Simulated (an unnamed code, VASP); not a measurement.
# MoSe2: VASP beside the unnamed code, part 2 of 2

One calculation is typed for both programs; each brings its own data sets and cutoff. How far apart do they land?

VASP 6.6.1 and the unnamed code.

So far. Step 2 (VASP: band structure, PBE): The run ends at a pressure of 8.18 GPa, with forces up to 1.1 eV/Å.

The database entry behind the starting cell has ideal inner coordinates that were not refined, so it need not match the best structure at ambient conditions.

## (3) the unnamed code: band structure, PBE

Level of this step: the unnamed code beside VASP: Kohn-Sham DFT, plane waves, PBE (unnamed code).

The unnamed code runs on its default PAW (the set named soft_2) files.

The same cell, functional, mesh and smearing now go to the unnamed code, which takes its cutoff from its data sets.

File input.yaml:

```yaml
crystal:
  lattice:
    - [3.288, 0.0, 0.0]
    - [-1.644, 2.8474915276, 0.0]
    - [0.0, 0.0, 12.9]
  atoms:
    - { symbol: Mo, position: [0.3333333333, 0.6666666667, 0.25] }
    - { symbol: Mo, position: [0.6666666667, 0.3333333333, 0.75] }
    - { symbol: Se, position: [0.3333333333, 0.6666666667, 0.625] }
    - { symbol: Se, position: [0.6666666667, 0.3333333333, 0.125] }
    - { symbol: Se, position: [0.3333333333, 0.6666666667, 0.875] }
    - { symbol: Se, position: [0.6666666667, 0.3333333333, 0.375] }
hamiltonian:
  xc: pbe
  pseudopotentials: { kind: paw }
kpoints:
  mp_grid: { grid: [6, 6, 1] }
  band_path:
    path:
      - [0.0, 0.0, 0.0]
      - [0.13636, 0.0, 0.0]
      - [0.31818, 0.0, 0.0]
      - [0.5, 0.0, 0.0]
      - [0.4697, 0.06061, 0.0]
      - [0.40909, 0.18182, 0.0]
      - [0.34848, 0.30303, 0.0]
      - [0.30303, 0.30303, 0.0]
      - [0.18182, 0.18182, 0.0]
      - [0.06061, 0.06061, 0.0]
      - [0.0, 0.0, 0.0]
      - [0.0, 0.0, 0.18182]
      - [0.0, 0.0, 0.36364]
      - [0.0, 0.0, 0.5]
      - [0.13636, 0.0, 0.5]
      - [0.31818, 0.0, 0.5]
      - [0.5, 0.0, 0.5]
      - [0.4697, 0.06061, 0.5]
      - [0.40909, 0.18182, 0.5]
      - [0.34848, 0.30303, 0.5]
      - [0.30303, 0.30303, 0.5]
      - [0.18182, 0.18182, 0.5]
      - [0.06061, 0.06061, 0.5]
      - [0.5, 0.0, 0.5]
      - [0.5, 0.0, 0.31818]
      - [0.5, 0.0, 0.13636]
      - [0.5, 0.0, 0.0]
      - [0.33333, 0.33333, 0.13636]
      - [0.33333, 0.33333, 0.31818]
      - [0.33333, 0.33333, 0.5]
    npoints: 1
scf:
  occupations: { method: gaussian, width: 0.01 }
  n_extra_bands: 9
output:
  forces: true
  stress: true
  eigenvalues: true
```

Run with:

```
$ dft run input.yaml --threads 4 --pin off --max-ram 9216MiB --backend cpu --events-out ev --progress --plain --runs-dir out
```

Numbers of over 12 decimals in the logs are rounded to 6 here.

Output:

```text
scf.n_extra_bands = 9 over 46 filled bands (N_el = 92.0): the run solves 55 bands
Engine: dft, aarch64-unknown-linux-gnu
Pseudopotentials: kind: paw
Pseudopotential: Mo, paw, valence charge 14, recommended cutoff 420 eV (normal), Mo.paw
Pseudopotential: Se, paw, valence charge 16, recommended cutoff 420 eV (normal), Se.paw
Functional definition: PBE
  parameter kappa = 0.804
  parameter beta = 0.066725
  exchange = pbe_x(kappa = kappa, mu = beta*pi^2/3)
  correlation = pbe_c(beta = beta)
Crystal: 6 atoms, lattice volume = 120.777 Å³
Basis set: ecut = 420 eV, 2395 PW (Γ), exchange–correlation on 48×48×180 points (8 copies of the dense FFT grid, shifted against one another)
Bands: 55, of which v1, the nominal top of the filled ones, is band 46 counted from 1 (45 counted from 0)
Symmetry: 24 space group operations
Space group: P63/mmc (ITA 194), of the structure as read, at distance tolerance 4.9e-5 Å
k-points: 7 of 36
Non-local potential: Mo, projectors of the file, l = 0: 3, l = 1: 2, l = 2: 2, l = 3: 1
Non-local potential: Se, projectors of the file, l = 0: 2, l = 1: 2, l = 2: 3, l = 3: 1
PAW form: soft (Blöchl's): semilocal exchange-correlation on the pseudo side does not see the compensation charge
PAW one-centre angular grid: Mo, 590 points (default); XC on 64 Gauss nodes
PAW one-centre angular grid: Se, 590 points (default); XC on 64 Gauss nodes
Initial density: superposition of atomic densities (neutral atoms: chi_scale 0, normalization atom), corrected by the library's trained network
Initial wavefunctions: pseudopotential atomic-orbital guess
Functional: x = pbe(κ = 0.804, μ = 0.219515), c = pbe(β = 0.066725)
SCF iter   1: F=—  HF=-31792.169817 eV  |F-HF|=—  |Δ(HF+E_count)|=         —  Δρ=4.89e-3  dr2=8.02e-3  ethr=1.77e-3  ⟨swp⟩=6.3  Hψ=1339  notcnv=0
preconditioner: auto → Resta (q_TF=auto, 2.607 Å⁻¹)  ε∞=6.8  [insulator: Δε(μ)=0.895 eV  Ē_g=8.410 eV  σ=0.010 eV  W_gap=1.00  n_scr=40 (ndim 8)  ℏωp=20.3 eV  f_vac=0.059  D(μ)=0.00/eV (n_scr^D=0)  ε∞_Penn≈6.8]
SCF iter   2: F=—  HF=-31792.178654 eV  |F-HF|=—  |Δ(HF+E_count)|=   8.84e-3  Δρ=2.81e-3  dr2=2.48e-3  ethr=8.72e-6  ⟨swp⟩=2.1  Hψ=637  notcnv=0  defer=9
SCF iter   3: F=—  HF=-31792.182526 eV  |F-HF|=—  |Δ(HF+E_count)|=   3.87e-3  Δρ=9.93e-4  dr2=1.17e-3  ethr=2.70e-6  ⟨swp⟩=2.1  Hψ=595  notcnv=0  defer=9
SCF iter   4: F=—  HF=-31792.182764 eV  |F-HF|=—  |Δ(HF+E_count)|=   2.38e-4  Δρ=1.09e-4  dr2=1.60e-5  ethr=1.28e-6  ⟨swp⟩=2.0  Hψ=528  notcnv=0  defer=9
SCF iter   5: F=—  HF=-31792.182759 eV  |F-HF|=—  |Δ(HF+E_count)|=   5.23e-6  Δρ=3.33e-5  dr2=2.67e-6  ethr=1.74e-8  ⟨swp⟩=2.0  Hψ=533  notcnv=0  defer=9
SCF iter   6: F=—  HF=-31792.182760 eV  |F-HF|=—  |Δ(HF+E_count)|=   1.47e-6  Δρ=1.24e-5  dr2=5.57e-7  ethr=2.90e-9  ⟨swp⟩=2.6  Hψ=663  notcnv=0  defer=9
SCF iter   7: F=-31792.182760 eV  HF=-31792.182760 eV  |F-HF|=7.82e-9  |Δ(HF+E_count)|=   1.82e-7  Δρ=5.15e-6  dr2=4.99e-8  ethr=1.09e-10  ⟨swp⟩=7.7  Hψ=1774  notcnv=0
SCF 1 converged in 7 iterations: F = -31792.182760 eV  dr2 = 4.99e-8
  greatest PAW one-centre occupation: 1.000 electrons in one spin orbital (limit 2), on the Se atom at site 4 (counted from 0), in its partial waves of l = 2
NSCF: frozen V_eff on 30 k-points
SCF converged after 7 iterations
Free energy (F): -31792.182760 eV
Harris-Foulkes:  -31792.182760 eV  (|F-HF|=7.82e-9)
Internal energy: -31792.182760 eV  (E = F + TS)
E sigma→0 (E₀):  -31792.182760 eV
Fermi energy:    13.032879 eV
--- Per-component energies (eV) ---
  E_band       = -1628.058784
  E_kinetic    = 1365.848610
  E_local      = -12145.920584  (includes V_loc(G=0)·N_el)
  E_nonlocal   = -2095.818713
  E_hartree    = 5758.582527
  E_xc         = -788.349442
  E_vxc        = -856.899035  (∫ρ·V_xc dr)
  E_paw        = -14048.156455  (= ΣΔE_a)
  E_vpaw       = 587.573238  (= ΣTr[D̂ρ^β])
  E_aug_tail   = -0.002290  (compensation charges beyond the density's cutoff)
  E_ewald      = -9838.366413
  E_smearing   = -0.000000  (= −TS)
  E_closure    = -0.000000  (closes the sum)
  Σ components = -31792.182760   (vs F -31792.182760, Δ=0.00e0)
--- Forces (eV/Å), atoms counted from 1 ---
  atom   1  Mo    -0.00000000    -0.00000000     0.00000000
  atom   2  Mo     0.00000000     0.00000000    -0.00000000
  atom   3  Se    -0.00000000     0.00000000    -1.08473930
  atom   4  Se     0.00000000    -0.00000000    -1.08473930
  atom   5  Se     0.00000000     0.00000000     1.08473930
  atom   6  Se     0.00000000    -0.00000000     1.08473930
  max |Σ_I F_I| component: 3.47e-18 eV/Å
--- Stress (GPa, compression-positive) ---
        6.239037      -0.000000       0.000000
        0.000000       6.239037      -0.000000
        0.000000      -0.000000      12.070228
  P = ⅓ Tr σ = 8.1828 GPa (81.828 kbar)
--- Band table (eV; the first three rows and the last of 7) ---
  k-point 0: bands = [... 42 lower, 10.7604, 11.5077, 11.7123, 12.5892, 14.9990, 14.9990, 15.0498, 15.0498, ... 5 higher]
  k-point 1: bands = [... 42 lower, 10.7850, 11.4771, 11.7456, 11.9063, 14.1897, 14.4475, 14.7300, 14.7704, ... 5 higher]
  k-point 2: bands = [... 42 lower, 10.8116, 10.9204, 10.9222, 11.1375, 13.8685, 14.0675, 14.2287, 14.5908, ... 5 higher]
  k-point 6: bands = [... 42 lower, 10.1247, 10.1247, 11.9284, 12.1012, 13.4767, 13.4767, 14.3514, 15.2662, ... 5 higher]
```

Elapsed: 1.9 s, on 4 threads of Arm Neoverse V2, shared host; peak memory 0.51 GiB.

## (4) Side by side

Known differences besides the PAW data sets themselves: the data sets hold 92 valence electrons in the unnamed code (default PAW (the set named soft_2) files) and 52 in VASP; the cutoff is 420 eV in the unnamed code and 370 eV in VASP. Total energies have different zeros and are not compared.

Compared:

```csv
quantity,unnamed code,VASP,difference
gap over the path points (eV),0.855,0.849,+0.006
```

Forces (eV/Å; atoms numbered as in POSCAR):

```csv
atom,"unnamed code x, y, z","VASP x, y, z"
Mo1,"0.000, 0.000, 0.000","0.000, 0.000, 0.000"
Mo2,"0.000, 0.000, 0.000","0.000, 0.000, 0.000"
Se3,"0.000, 0.000, -1.085","0.000, 0.000, -1.124"
Se4,"0.000, 0.000, -1.085","0.000, 0.000, -1.124"
Se5,"0.000, 0.000, 1.085","0.000, 0.000, 1.124"
Se6,"0.000, 0.000, 1.085","0.000, 0.000, 1.124"
```

Levels at points of the path, from each program's valence-band top (eV; 4 filled, then empty):

```csv
k (reciprocal lattice),unnamed code,VASP
0.000 0.000 0.000,-1.83 -1.08 -0.88 0.00 2.41 2.41 2.46,-1.84 -1.09 -0.88 0.00 2.41 2.41 2.46
0.136 0.000 0.000,-1.76 -1.08 -0.73 -0.47 1.86 1.94 2.15,-1.76 -1.09 -0.73 -0.47 1.86 1.93 2.15
0.318 0.000 0.000,-1.74 -1.72 -1.65 -1.45 1.24 1.51 1.69,-1.75 -1.71 -1.65 -1.45 1.23 1.51 1.68
0.500 0.000 0.000,-1.40 -1.32 -1.22 -1.20 1.37 1.41 1.73,-1.41 -1.33 -1.22 -1.21 1.36 1.41 1.73
0.470 0.061 0.000,-1.83 -1.64 -1.11 -0.96 1.40 1.43 1.74,-1.84 -1.65 -1.12 -0.97 1.40 1.42 1.73
0.409 0.182 0.000,-2.53 -2.13 -0.92 -0.74 1.23 1.32 2.15,-2.53 -2.13 -0.93 -0.74 1.22 1.31 2.14
0.348 0.303 0.000,-2.52 -2.39 -0.68 -0.51 0.91 0.92 1.78,-2.52 -2.39 -0.69 -0.52 0.90 0.92 1.77
0.303 0.303 0.000,-2.54 -2.29 -0.75 -0.58 0.97 1.03 1.81,-2.54 -2.29 -0.75 -0.59 0.96 1.02 1.80
0.182 0.182 0.000,-1.58 -1.47 -1.31 -1.29 0.85 1.60 1.66,-1.58 -1.47 -1.31 -1.30 0.85 1.60 1.66
0.061 0.061 0.000,-1.71 -1.07 -0.68 -0.28 2.05 2.14 2.16,-1.72 -1.08 -0.68 -0.28 2.04 2.13 2.16
```

The forces differ by 18 meV/Å r.m.s., which is 3.5 % of the r.m.s. force of 0.53 eV/Å (both taken over all components). Among the levels compared (up to four filled and three empty ones at each point), filled levels agree within 8 meV and empty ones within 7 meV.

## (5) Looking for the cause

The difference is large enough to ask for its cause, so further runs change the set-up of one program at a time, as the table lists.

```csv
run,r.m.s. force difference (% of the r.m.s. force)
as above,3.5
The unnamed code's all-electron LAPW method,3.5
The unnamed code's larger PAW set (cutoff 640 eV),3.4
norm-conserving potentials (cutoff 1170 eV),3.3
```

Wall times of the further runs, in the table's order: the unnamed code 20 s, the unnamed code 3.8 s and the unnamed code 6.6 s, on 4 threads of Arm Neoverse V2, shared host.

## (6) What came out

```yaml
r_m_s_force_difference_band_structure_pbe: 3.5 % of the r.m.s. force
```

What this shows: The r.m.s. force difference is 3.5 % of the r.m.s. force (band structure, PBE), beyond the 3 % picked in this series as the mark of a large difference. For band structure, PBE: no further run halves the r.m.s. force difference; only the unnamed code's side was varied, and the unnamed code's runs with other potentials lie closer to each other than to VASP, which for this quantity points to VASP's side; this was not tested here. The all-electron run, which needs no data set, lies 3.5 % of the r.m.s. force from VASP, against 3.5 for the unnamed code's PAW result. Differences of this kind measure data sets and numerical settings, not the functional's error against experiment.

[Lines on the potential files, build, host, timing and source positions are cut from VASP's logs without a mark.]

[Logs are printed without paths, hosts, clocks, repeated set-up lines and the standing remarks that a program may print on its own settings, such as how far it seeks lower states.]

[Hosts, paths, dates, database ids (printed as entryN), source tags and the programs' standing remarks are cut or masked in the printed files.]
